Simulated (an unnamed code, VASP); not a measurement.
## Al50SO74 (partly crystallised Al2O3) in two plane-wave programs

Wanted: the spread between two codes on one cell, functional and k mesh. Of the first pair: The structure shown is the start of the unnamed-code relaxation below; VASP solves that cell, so the two are compared at the walk's first step.

Method: plane waves, with VASP 6.6.1 beside it; PBE, in the unnamed code.

### Step 1. The structure

The cell holds 125 atoms: 50 Al, 74 O and 1 S. Cell: a = 11.154 Å, b = 11.154 Å, c = 11.154 Å, α = 90.0°, β = 90.0°, γ = 90.0°. It derives from Al2O3 (partly crystallised Al2O3). As first built, before any earlier steps moved the atoms or strained the cell (in the runner's words): 125 atoms (50 Al, 75 O) placed at random at 3.05 g/cm^3, melted at 4500 K for 20 ps at fixed volume with the Morse and Coulomb pair potential with partial charges (Pedone, Malavasi, Menziani, Cormack and Segre, J. Phys. Chem. B 110, 11780 (2006)). Quenched from 4500 K to 300 K at 10 K/ps and fixed volume, held 5 ps. Nearest the centre at fractional (0.526, 0.976, 0.028): S125 at 0.00 Å, Al29 at 1.84 Å, Al50 at 1.88 Å, Al36 at 1.90 Å, O71 at 2.59 Å, O100 at 2.67 Å, O83 at 2.81 Å, O105 at 2.83 Å.

### Step 2. The unnamed code: relaxation, PBE

The unnamed code runs on its default PAW (the set named soft_2) files.

The two programs are compared at the cell with which this relaxation starts, whose forces are those of its first step.

input.yaml reads:

```yaml
crystal:
  lattice:
    - [11.1542, 0.0, 0.0]
    - [0.0, 11.1542, 0.0]
    - [0.0, 0.0, 11.1542]
  atoms:
    - { symbol: Al, position: [0.8995, 0.10888, 0.5628] }
    - { symbol: Al, position: [0.89552, 0.94146, 0.76363] }
[... 1 atom line left out ...]
    - { symbol: Al, position: [0.59974, 0.79592, 0.3883] }
    - { symbol: Al, position: [0.81052, 0.21537, 0.84582] }
[... 1 atom line left out ...]
    - { symbol: Al, position: [0.57928, 0.20292, 0.68673] }
    - { symbol: Al, position: [0.45024, 0.72856, 0.70977] }
[... 1 atom line left out ...]
    - { symbol: Al, position: [0.13844, 0.9379, 0.89853] }
[... 3 atom lines left out ...]
    - { symbol: Al, position: [0.42632, 0.35875, 0.95395] }
    - { symbol: Al, position: [0.37423, 0.12979, 0.21355] }
    - { symbol: Al, position: [0.63102, 0.92398, 0.64863] }
    - { symbol: Al, position: [0.58341, 0.09188, 0.43457] }
[... 5 atom lines left out ...]
    - { symbol: Al, position: [0.45018, 0.69963, 0.13971] }
[... 1 atom line left out ...]
    - { symbol: Al, position: [0.73138, 0.7489, 0.83679] }
[... 3 atom lines left out ...]
    - { symbol: Al, position: [0.57347, 0.11621, 0.95373], spin: 0.6 }
[... 1 atom line left out ...]
    - { symbol: Al, position: [0.69002, 0.70224, 0.10463] }
    - { symbol: Al, position: [0.84951, 0.03033, 0.03594] }
    - { symbol: Al, position: [0.21998, 0.19401, 0.97633] }
[... 2 atom lines left out ...]
    - { symbol: Al, position: [0.35856, 0.95028, 0.0429], spin: 0.6 }
[... 4 atom lines left out ...]
    - { symbol: Al, position: [0.63174, 0.26696, 0.23727] }
    - { symbol: Al, position: [0.84043, 0.98181, 0.3033] }
[... 3 atom lines left out ...]
    - { symbol: Al, position: [0.17003, 0.77312, 0.10299] }
    - { symbol: Al, position: [0.3843, 0.00564, 0.75977] }
[... 1 atom line left out ...]
    - { symbol: Al, position: [0.31288, 0.87303, 0.35222] }
    - { symbol: Al, position: [0.59175, 0.97071, 0.18306], spin: 0.6 }
[... 4 atom lines left out ...]
    - { symbol: O, position: [0.76939, 0.777, 0.99177] }
    - { symbol: O, position: [0.39024, 0.27519, 0.27627] }
[... 2 atom lines left out ...]
    - { symbol: O, position: [0.47184, 0.88866, 0.68079] }
[... 2 atom lines left out ...]
    - { symbol: O, position: [0.30099, 0.29044, 0.87458] }
[... 1 atom line left out ...]
    - { symbol: O, position: [0.50703, 0.1048, 0.8002] }
[... 2 atom lines left out ...]
    - { symbol: O, position: [0.30685, 0.94424, 0.88378] }
[... 3 atom lines left out ...]
    - { symbol: O, position: [0.55279, 0.12966, 0.19958] }
[... 1 atom line left out ...]
    - { symbol: O, position: [0.93717, 0.93234, 0.93193] }
[... 3 atom lines left out ...]
    - { symbol: O, position: [0.72797, 0.90146, 0.774] }
[... 1 atom line left out ...]
    - { symbol: O, position: [0.20398, 0.13398, 0.25347] }
[... 3 atom lines left out ...]
    - { symbol: O, position: [0.38146, 0.96475, 0.23321] }
[... 3 atom lines left out ...]
    - { symbol: O, position: [0.74129, 0.10746, 0.9466] }
[... 4 atom lines left out ...]
    - { symbol: O, position: [0.54401, 0.2657, 0.99011] }
[... 4 atom lines left out ...]
    - { symbol: O, position: [0.76204, 0.98265, 0.1618] }
[... 2 atom lines left out ...]
    - { symbol: O, position: [0.83624, 0.82628, 0.35074] }
[... 3 atom lines left out ...]
    - { symbol: O, position: [0.13171, 0.29196, 0.06179] }
    - { symbol: O, position: [0.55654, 0.6267, 0.04128] }
[... 3 atom lines left out ...]
    - { symbol: O, position: [0.2533, 0.61209, 0.44987] }
[... 8 atom lines left out ...]
    - { symbol: O, position: [0.42578, 0.11545, 0.45886] }
[... 1 atom line left out ...]
    - { symbol: O, position: [0.04409, 0.4759, 0.5305] }
    - { symbol: O, position: [0.33807, 0.78826, 0.07472] }
[... 1 atom line left out ...]
    - { symbol: O, position: [0.89654, 0.27273, 0.54166] }
[... 1 atom line left out ...]
    - { symbol: O, position: [0.07591, 0.93399, 0.73327] }
magnetization:
  spin_polarized: true
kpoints:
  mp_grid: { grid: [1, 1, 1] }
hamiltonian:
  xc: pbe
scf:
  occupations: { method: fermi_dirac, width: 0.025 }
  lower_state_search: "off"
output:
  forces: true
  eigenvalues: true
relax:
  f_tol: 0.05
  max_steps: 90
```

Run with:

```
$ dft run input.yaml --threads 4 --pin off --max-ram 8192MiB --backend cpu --events-out ev --progress --plain --runs-dir out
```

Numbers of over 12 decimals in the logs are rounded to 6 here.

The log of the run:

```text
Engine: dft, x86_64-unknown-linux-gnu
Pseudopotentials: kind: paw
Pseudopotential: Al, paw, valence charge 3, recommended cutoff 420 eV (normal), Al.paw
Pseudopotential: O, paw, valence charge 6, recommended cutoff 420 eV (normal), O.paw
Pseudopotential: S, paw, valence charge 6, recommended cutoff 420 eV (normal), S.paw
Functional definition: PBE
  parameter kappa = 0.804
  parameter beta = 0.066725
  exchange = pbe_x(kappa = kappa, mu = beta*pi^2/3)
  correlation = pbe_c(beta = beta)
Crystal: 125 atoms, lattice volume = 1387.763 Å³
Basis set: ecut = 420 eV, 27201 PW (Γ), exchange–correlation on 150×150×150 points (8 copies of the dense FFT grid, shifted against one another)
Bands: 427, of which v1, the nominal top of the filled ones, is band 300 counted from 1 (299 counted from 0)
Symmetry: 1 space group operations
Space group: P1 (ITA 1), of the structure as read, at distance tolerance 1.1e-4 Å
Magnetic group: BNS 1.1 (UNI 1), of the structure as read, at distance tolerance 1.1e-4 Å
k-points: 1
Non-local potential: Al, projectors of the file, l = 0: 2, l = 1: 2, l = 2: 1
Non-local potential: O, projectors of the file, l = 0: 2, l = 1: 2, l = 2: 1
Non-local potential: S, projectors of the file, l = 0: 2, l = 1: 2, l = 2: 2
PAW form: soft (Blöchl's): semilocal exchange-correlation on the pseudo side does not see the compensation charge
PAW one-centre angular grid: Al, 110 points (default); XC on 64 Gauss nodes
PAW one-centre angular grid: O, 110 points (default); XC on 64 Gauss nodes
PAW one-centre angular grid: S, 110 points (default); XC on 64 Gauss nodes
Initial density: superposition of atomic densities (chi_scale 0.1, normalization cell, long waves kept (reshape's long-wave potential 0.30 eV rms))
Starting moments: Σ|m| = 2.4 μB on 4 of 125 sites
Initial wavefunctions: pseudopotential atomic-orbital guess
Functional: x = pbe(κ = 0.804, μ = 0.219515), c = pbe(β = 0.066725)
SCF iter   1: F=—  HF=-69995.486346 eV  |F-HF|=—  |Δ(HF+E_count)|=         —  Δρ=6.03e-2 (↑5.95e-2 ↓6.03e-2)  dr2=2.12e2  dr2_m=1.96e-1  M=0.000 μB ∫|m|=0.304 μB  β_m=0.30  ethr=3.10e-3  ⟨swp⟩=6.0  Hψ=3709  notcnv=0  defer=100
preconditioner: auto → Resta (q_TF=auto, 2.372 Å⁻¹)  ε∞=3.2  [insulator: Δε(μ)=5.240 eV  Ē_g=16.594 eV  σ=0.025 eV  W_gap=1.00  n_scr=304 (ndim 8)  ℏωp=24.4 eV  f_vac=0.011  D(μ)=0.00/eV (n_scr^D=0)  ε∞_Penn≈3.2]
spin=Collinear: Resta preconditioning applied to the charge; magnetization (m = ρ↑ − ρ↓) channel mixes plain (no charge-response kernel on spin).
SCF iter   2: F=—  HF=-69947.585060 eV  |F-HF|=—  |Δ(HF+E_count)|=    4.79e1  Δρ=2.74e-2 (↑2.67e-2 ↓2.74e-2)  dr2=4.80e1  dr2_m=9.52e-2  M=0.000 μB ∫|m|=0.267 μB  β_m=0.30  ethr=3.10e-3  ⟨swp⟩=2.0  Hψ=1600  notcnv=0  defer=236
SCF iter   3: F=—  HF=-69936.921937 eV  |F-HF|=—  |Δ(HF+E_count)|=    1.07e1  Δρ=1.61e-2 (↑1.57e-2 ↓1.61e-2)  dr2=7.83e0  dr2_m=4.70e-2  M=0.000 μB ∫|m|=0.221 μB  β_m=0.30  ethr=3.10e-3  ⟨swp⟩=3.0  Hψ=1246  notcnv=0  defer=236
SCF iter   4: F=—  HF=-69936.206272 eV  |F-HF|=—  |Δ(HF+E_count)|=   7.16e-1  Δρ=3.11e-3 (↑3.11e-3 ↓2.73e-3)  dr2=2.76e-1  dr2_m=2.31e-2  M=0.000 μB ∫|m|=0.161 μB  β_m=0.30  ethr=1.30e-3  ⟨swp⟩=2.0  Hψ=1450  notcnv=0  defer=240
SCF iter   5: F=—  HF=-69936.300994 eV  |F-HF|=—  |Δ(HF+E_count)|=   9.47e-2  Δρ=1.98e-3 (↑1.98e-3 ↓1.61e-3)  dr2=1.05e-1  dr2_m=1.19e-2  M=0.000 μB ∫|m|=0.124 μB  β_m=0.30  ethr=4.60e-5  ⟨swp⟩=2.0  Hψ=1080  notcnv=0  defer=240
SCF iter   6: F=—  HF=-69936.369155 eV  |F-HF|=—  |Δ(HF+E_count)|=   6.82e-2  Δρ=9.16e-4 (↑9.16e-4 ↓8.88e-4)  dr2=1.30e-2  dr2_m=6.11e-3  M=0.000 μB ∫|m|=0.096 μB  β_m=0.30  ethr=1.75e-5  ⟨swp⟩=3.0  Hψ=1086  notcnv=0  defer=240
Mixer restart at iter 6: flushing history
spin-set hold released at iteration 6 (site moments contracting): the magnetisation degrees of freedom join the quasi-Newton model from the next iteration; the mixer history was flushed
SCF iter   7: F=—  HF=-69936.377889 eV  |F-HF|=—  |Δ(HF+E_count)|=   8.73e-3  Δρ=6.62e-4 (↑6.62e-4 ↓6.42e-4)  dr2=7.72e-3  dr2_m=3.20e-3  M=0.000 μB ∫|m|=0.075 μB  β_m=0.65  ethr=2.17e-6  ⟨swp⟩=1.0  Hψ=854  notcnv=0  defer=240
SCF iter   8: F=—  HF=-69936.396149 eV  |F-HF|=—  |Δ(HF+E_count)|=   1.83e-2  Δρ=1.79e-4 (↑1.71e-4 ↓1.79e-4)  dr2=1.46e-3  dr2_m=6.34e-5  M=0.000 μB ∫|m|=0.015 μB  β_m=0.62  ethr=1.29e-6  ⟨swp⟩=2.0  Hψ=1214  notcnv=0  defer=240
SCF iter   9: F=—  HF=-69936.397021 eV  |F-HF|=—  |Δ(HF+E_count)|=   8.72e-4  Δρ=6.59e-5 (↑6.59e-5 ↓6.18e-5)  dr2=1.88e-4  dr2_m=2.98e-5  M=0.000 μB ∫|m|=0.004 μB  β_m=0.81  ethr=2.44e-7  ⟨swp⟩=2.0  Hψ=1086  notcnv=0  defer=240
SCF iter  10: F=—  HF=-69936.397257 eV  |F-HF|=—  |Δ(HF+E_count)|=   2.36e-4  Δρ=3.00e-5 (↑3.00e-5 ↓3.00e-5)  dr2=3.94e-5  dr2_m=3.95e-7  M=0.000 μB ∫|m|=0.001 μB  β_m=0.68  ethr=3.13e-8  ⟨swp⟩=2.0  Hψ=1086  notcnv=0  defer=240
[...]
- { symbol: Al, position: [0.953276, 0.595159, 0.151112] }
    - { symbol: Al, position: [0.692322, 0.517702, 0.301429] }
    - { symbol: Al, position: [0.931184, 0.549571, 0.436882] }
    - { symbol: Al, position: [0.207417, 0.600213, 0.292296] }
    - { symbol: Al, position: [0.448900, 0.701507, 0.140709] }
    - { symbol: Al, position: [0.405724, 0.433029, 0.238861] }
    - { symbol: Al, position: [0.730081, 0.753046, 0.838376] }
    - { symbol: Al, position: [0.863927, 0.276953, 0.371140] }
    - { symbol: Al, position: [0.961251, 0.289745, 0.133568] }
    - { symbol: Al, position: [0.433202, 0.289527, 0.441220] }
    - { symbol: Al, position: [0.584779, 0.132486, 0.936394] }
    - { symbol: Al, position: [0.103028, 0.123480, 0.724562] }
    - { symbol: Al, position: [0.689855, 0.701212, 0.105699] }
    - { symbol: Al, position: [0.852664, 0.031647, 0.036750] }
    - { symbol: Al, position: [0.218582, 0.193952, 0.975842] }
    - { symbol: Al, position: [0.434020, 0.459259, 0.669037] }
    - { symbol: Al, position: [0.014841, 0.798743, 0.316485] }
    - { symbol: Al, position: [0.339442, 0.946528, 0.044592] }
    - { symbol: Al, position: [0.979004, 0.369595, 0.635815] }
    - { symbol: Al, position: [0.091968, 0.049406, 0.182085] }
    - { symbol: Al, position: [0.181879, 0.553868, 0.576930] }
    - { symbol: Al, position: [0.940896, 0.762274, 0.969584] }
    - { symbol: Al, position: [0.629964, 0.265884, 0.234162] }
    - { symbol: Al, position: [0.847712, 0.982596, 0.305594] }
    - { symbol: Al, position: [0.096503, 0.929821, 0.562437] }
    - { symbol: Al, position: [0.187761, 0.652093, 0.839457] }
    - { symbol: Al, position: [0.868428, 0.481524, 0.900187] }
    - { symbol: Al, position: [0.165263, 0.769806, 0.104509] }
    - { symbol: Al, position: [0.382532, 0.00785463, 0.762609] }
    - { symbol: Al, position: [0.435480, 0.608760, 0.431170] }
    - { symbol: Al, position: [0.311142, 0.871456, 0.353370] }
    - { symbol: Al, position: [0.602415, 0.969292, 0.189030] }
    - { symbol: O, position: [0.837612, 0.106246, 0.407933] }
    - { symbol: O, position: [0.817680, 0.449979, 0.385906] }
    - { symbol: O, position: [0.605968, 0.627715, 0.382548] }
    - { symbol: O, position: [0.890457, 0.746819, 0.787943] }
    - { symbol: O, position: [0.771804, 0.775569, 0.993338] }
    - { symbol: O, position: [0.395153, 0.273689, 0.274118] }
    - { symbol: O, position: [0.677380, 0.819268, 0.535532] }
    - { symbol: O, position: [0.609242, 0.244794, 0.396936] }
    - { symbol: O, position: [0.472517, 0.891173, 0.683671] }
    - { symbol: O, position: [0.352155, 0.430469, 0.077394] }
    - { symbol: O, position: [0.171064, 0.502765, 0.902758] }
    - { symbol: O, position: [0.300277, 0.290883, 0.874991] }
    - { symbol: O, position: [0.991434, 0.763007, 0.135512] }
    - { symbol: O, position: [0.502391, 0.115436, 0.792411] }
    - { symbol: O, position: [0.434174, 0.781806, 0.411211] }
    - { symbol: O, position: [0.730914, 0.558010, 0.878641] }
    - { symbol: O, position: [0.296909, 0.944333, 0.881017] }
    - { symbol: O, position: [0.215073, 0.432422, 0.265688] }
    - { symbol: O, position: [0.874235, 0.947589, 0.596548] }
    - { symbol: O, position: [0.475597, 0.464476, 0.831730] }
    - { symbol: O, position: [0.553122, 0.124939, 0.197242] }
    - { symbol: O, position: [0.460220, 0.605444, 0.601831] }
    - { symbol: O, position: [0.939116, 0.932899, 0.931479] }
    - { symbol: O, position: [0.065453, 0.090979, 0.562698] }
[...]
- { symbol: S, position: [0.542518, 0.941531, -0.00484527] }
[...]
- { symbol: O, position: [0.427145, 0.116473, 0.461320] }
    - { symbol: O, position: [0.326973, 0.695717, 0.793355] }
    - { symbol: O, position: [0.043634, 0.476318, 0.530415] }
    - { symbol: O, position: [0.330541, 0.783326, 0.076730] }
    - { symbol: O, position: [0.618611, 0.957781, 0.353500] }
    - { symbol: O, position: [0.894677, 0.273754, 0.542845] }
    - { symbol: O, position: [0.582062, 0.703976, 0.798374] }
    - { symbol: O, position: [0.072833, 0.933786, 0.732248] }
```

Run time: 2.4 min. Hardware: 4 threads of Intel Xeon 6975P-C (Granite Rapids), shared host; peak memory 3.2 GiB.

The column dr2 measures how far the density is from self-consistency, as an energy; F and HF (Harris–Foulkes) agree once it is small.

### Step 3. VASP: single point, PBE, start cell, pair 1

The same cell, functional, mesh and smearing now go to VASP, with its own data sets.

Lines of VASP's logs that name or quote its potential files are left out.

INCAR reads:

```
SYSTEM = Al50SO74
PREC = Accurate
ENCUT = 520
EDIFF = 1E-06
NELM = 200
ISMEAR = -1
SIGMA = 0.025
LREAL = Auto
ALGO = Normal
GGA = PE
NBANDS = 400
ISPIN = 2
MAGMOM = -0 0 -0 -0 -0 -0 -0 0 0 0 0 0 0 -0 -0 0 -0 0 0 -0 0 -0 0 -0 0 -0 -0 0 0 0 0 -0 -0 0 -0 0 -0 0 -0 0 0 0 0 -0 0 0 -0 -0 -0 0 0 -0 -0 0 -0 0 -0 -0 -0 0 0 0 0 0 -0 -0 -0 0 -0 -0 -0 0 0 -0 -0 0 -0 0 -0 0 0 0 0 -0 -0 0 0 -0 -0 0 0 0 -0 -0 0 0 -0 -0 0 0 -0 -0 -0 -0 -0 -0 -0 0 -0 -0 -0 0 0 -0 -0 0 -0 0 0 -0 0 0 -0 -0 -0
LORBIT = 11
LWAVE = .FALSE.
LCHARG = .FALSE.
ISIF = 2
LASPH = .TRUE.
GGA_COMPAT = .FALSE.
NCORE = 4
```

POSCAR reads:

```
Al50SO74
1.0
   11.1542000000      0.0000000000      0.0000000000
    0.0000000000     11.1542000000      0.0000000000
    0.0000000000      0.0000000000     11.1542000000
Al O S
50 74 1
Direct
    0.8994997400      0.1088827527      0.5628014560
    0.8955191766      0.9414570296      0.7636316365
[... 1 atom line left out ...]
    0.5997382152      0.7959244052      0.3883021642
    0.8105198042      0.2153717882      0.8458159258
[... 1 atom line left out ...]
    0.5792795539      0.2029190798      0.6867278693
    0.4502429578      0.7285596457      0.7097685177
[... 1 atom line left out ...]
    0.1384411253      0.9378978322      0.8985314949
[... 3 atom lines left out ...]
    0.4263237166      0.3587527568      0.9539455990
    0.3742267487      0.1297896756      0.2135518459
    0.6310179125      0.9239837909      0.6486256298
    0.5834125262      0.0918757060      0.4345717308
[... 5 atom lines left out ...]
    0.4501802012      0.6996288394      0.1397141884
[... 1 atom line left out ...]
    0.7313836940      0.7489017590      0.8367879364
[... 3 atom lines left out ...]
    0.5734700830      0.1162073479      0.9537304334
[... 1 atom line left out ...]
    0.6900181098      0.7022377221      0.1046332323
    0.8495096018      0.0303293827      0.0359416184
    0.2199799179      0.1940076384      0.9763317853
[... 2 atom lines left out ...]
    0.3585555217      0.9502788187      0.0428986391
[... 4 atom lines left out ...]
    0.6317440964      0.2669577379      0.2372738520
    0.8404278209      0.9818095426      0.3033027918
[... 3 atom lines left out ...]
    0.1700256406      0.7731168528      0.1029925947
    0.3843036704      0.0056391314      0.7597676212
[... 1 atom line left out ...]
    0.3128776604      0.8730343727      0.3522171021
    0.5917501928      0.9707105844      0.1830610891
[... 4 atom lines left out ...]
    0.7693873160      0.7769987987      0.9917699163
    0.3902386545      0.2751878216      0.2762726148
[... 2 atom lines left out ...]
    0.4718402037      0.8886607735      0.6807928852
[... 2 atom lines left out ...]
    0.3009897617      0.2904376827      0.8745763927
[... 1 atom line left out ...]
    0.5070287425      0.1048035717      0.8002008212
[... 2 atom lines left out ...]
    0.3068530240      0.9442362518      0.8837836869
[... 3 atom lines left out ...]
    0.5527872909      0.1296641624      0.1995840132
[... 1 atom line left out ...]
    0.9371716483      0.9323393879      0.9319269871
[... 3 atom lines left out ...]
    0.7279679403      0.9014631260      0.7740044109
[... 1 atom line left out ...]
    0.2039769773      0.1339764394      0.2534740277
[... 3 atom lines left out ...]
    0.3814616916      0.9647487045      0.2332126015
[... 3 atom lines left out ...]
    0.7412902763      0.1074572807      0.9466030733
[... 4 atom lines left out ...]
    0.5440103279      0.2657026053      0.9901113482
[... 4 atom lines left out ...]
    0.7620358251      0.9826522745      0.1618045221
[... 2 atom lines left out ...]
    0.3342507755      0.1168259490      0.0550823905
[... 3 atom lines left out ...]
    0.5565437234      0.6266966703      0.0412759319
    0.5836904484      0.7931810439      0.1941421169
[... 3 atom lines left out ...]
    0.1615983217      0.9430797368      0.0736404224
[... 8 atom lines left out ...]
    0.3267468756      0.6949938140      0.7929658783
[... 1 atom line left out ...]
    0.3380699647      0.7882591311      0.0747162504
    0.6185920998      0.9586882071      0.3507199082
[... 1 atom line left out ...]
    0.5796291980      0.7058686414      0.8014200929
[... 1 atom line left out ...]
    0.5262143408      0.9761435154      0.0277742913
```

KPOINTS reads:

```
Automatic mesh
0
Gamma
1 1 1
0 0 0
```

PAW data sets: Al, O and S (PBE family, release 64).

Run with:

```
$ mpirun -np 16 vasp_gam
```

The log of the run:

```text
[banner, memory and clock lines left out]
running   16 mpi-ranks, on    1 nodes
[...]
LDA part: xc-table for (Slater+PW92), standard interpolation
 POSCAR, INCAR and KPOINTS ok, starting setup
[...]
entering main loop
       N       E                     dE             d eps       ncg     rms          rms(c)
DAV:   1     0.493586734635E+04    0.49359E+04   -0.35027E+05  1632   0.148E+03
DAV:   2    -0.602435883362E+03   -0.55383E+04   -0.53350E+04  1968   0.350E+02
DAV:   3    -0.102951127453E+04   -0.42708E+03   -0.42379E+03  1920   0.101E+02
DAV:   4    -0.103703737650E+04   -0.75261E+01   -0.74985E+01  1896   0.148E+01
[...]
DAV:  18    -0.913440621323E+03    0.22313E-05   -0.17533E-05  1792   0.141E-02    0.913E-03
DAV:  19    -0.913440622366E+03   -0.10429E-05   -0.17012E-05  1904   0.776E-03    0.484E-03
DAV:  20    -0.913440622152E+03    0.21421E-06   -0.83555E-07  1088   0.199E-03
   1 F= -.91344062E+03 E0= -.91344062E+03  d E =-.139403E-10  mag=    -0.0000
```

Hardware: 16 MPI ranks of Intel Xeon Platinum 8488C (Sapphire Rapids), shared host.

Parts of OUTCAR (step 3):

```text
 magnetization (x)
# of ion       s       p       d       tot
------------------------------------------
    1        0.000   0.000   0.000   0.000
    2       -0.000  -0.000   0.000  -0.000
    3        0.000   0.000   0.000   0.000
    4        0.000   0.000   0.000   0.000
    5        0.000   0.000   0.000   0.000
    6        0.000   0.000   0.000   0.000
    7        0.000  -0.000   0.000  -0.000
    8        0.000   0.000   0.000   0.000
    9       -0.000  -0.000   0.000  -0.000
   10       -0.000  -0.000   0.000  -0.000
   11        0.000  -0.000   0.000   0.000
   12        0.000   0.000   0.000   0.000
   13       -0.000  -0.000   0.000  -0.000
[...]
--------------------------------------------------
tot          0.000   0.000   0.000   0.000

[... 2 further parts left out ...]
[key lines of the parts left out:]
E-fermi :   4.8134
```

The run ends at a pressure of -2.92 GPa, with forces up to 11 eV/Å.

(Part 1 of 2 ends here.)

[Lines on the potential files, build, host, timing and source positions are cut from VASP's logs without a mark.]

[Logs are printed without paths, hosts, clocks, repeated set-up lines and the standing remarks that a program may print on its own settings, such as how far it seeks lower states.]

[Hosts, paths, dates, database ids (printed as entryN), source tags and the programs' standing remarks are cut or masked in the printed files.]

[VASP runs that did not converge can be left out without a line of their own.]
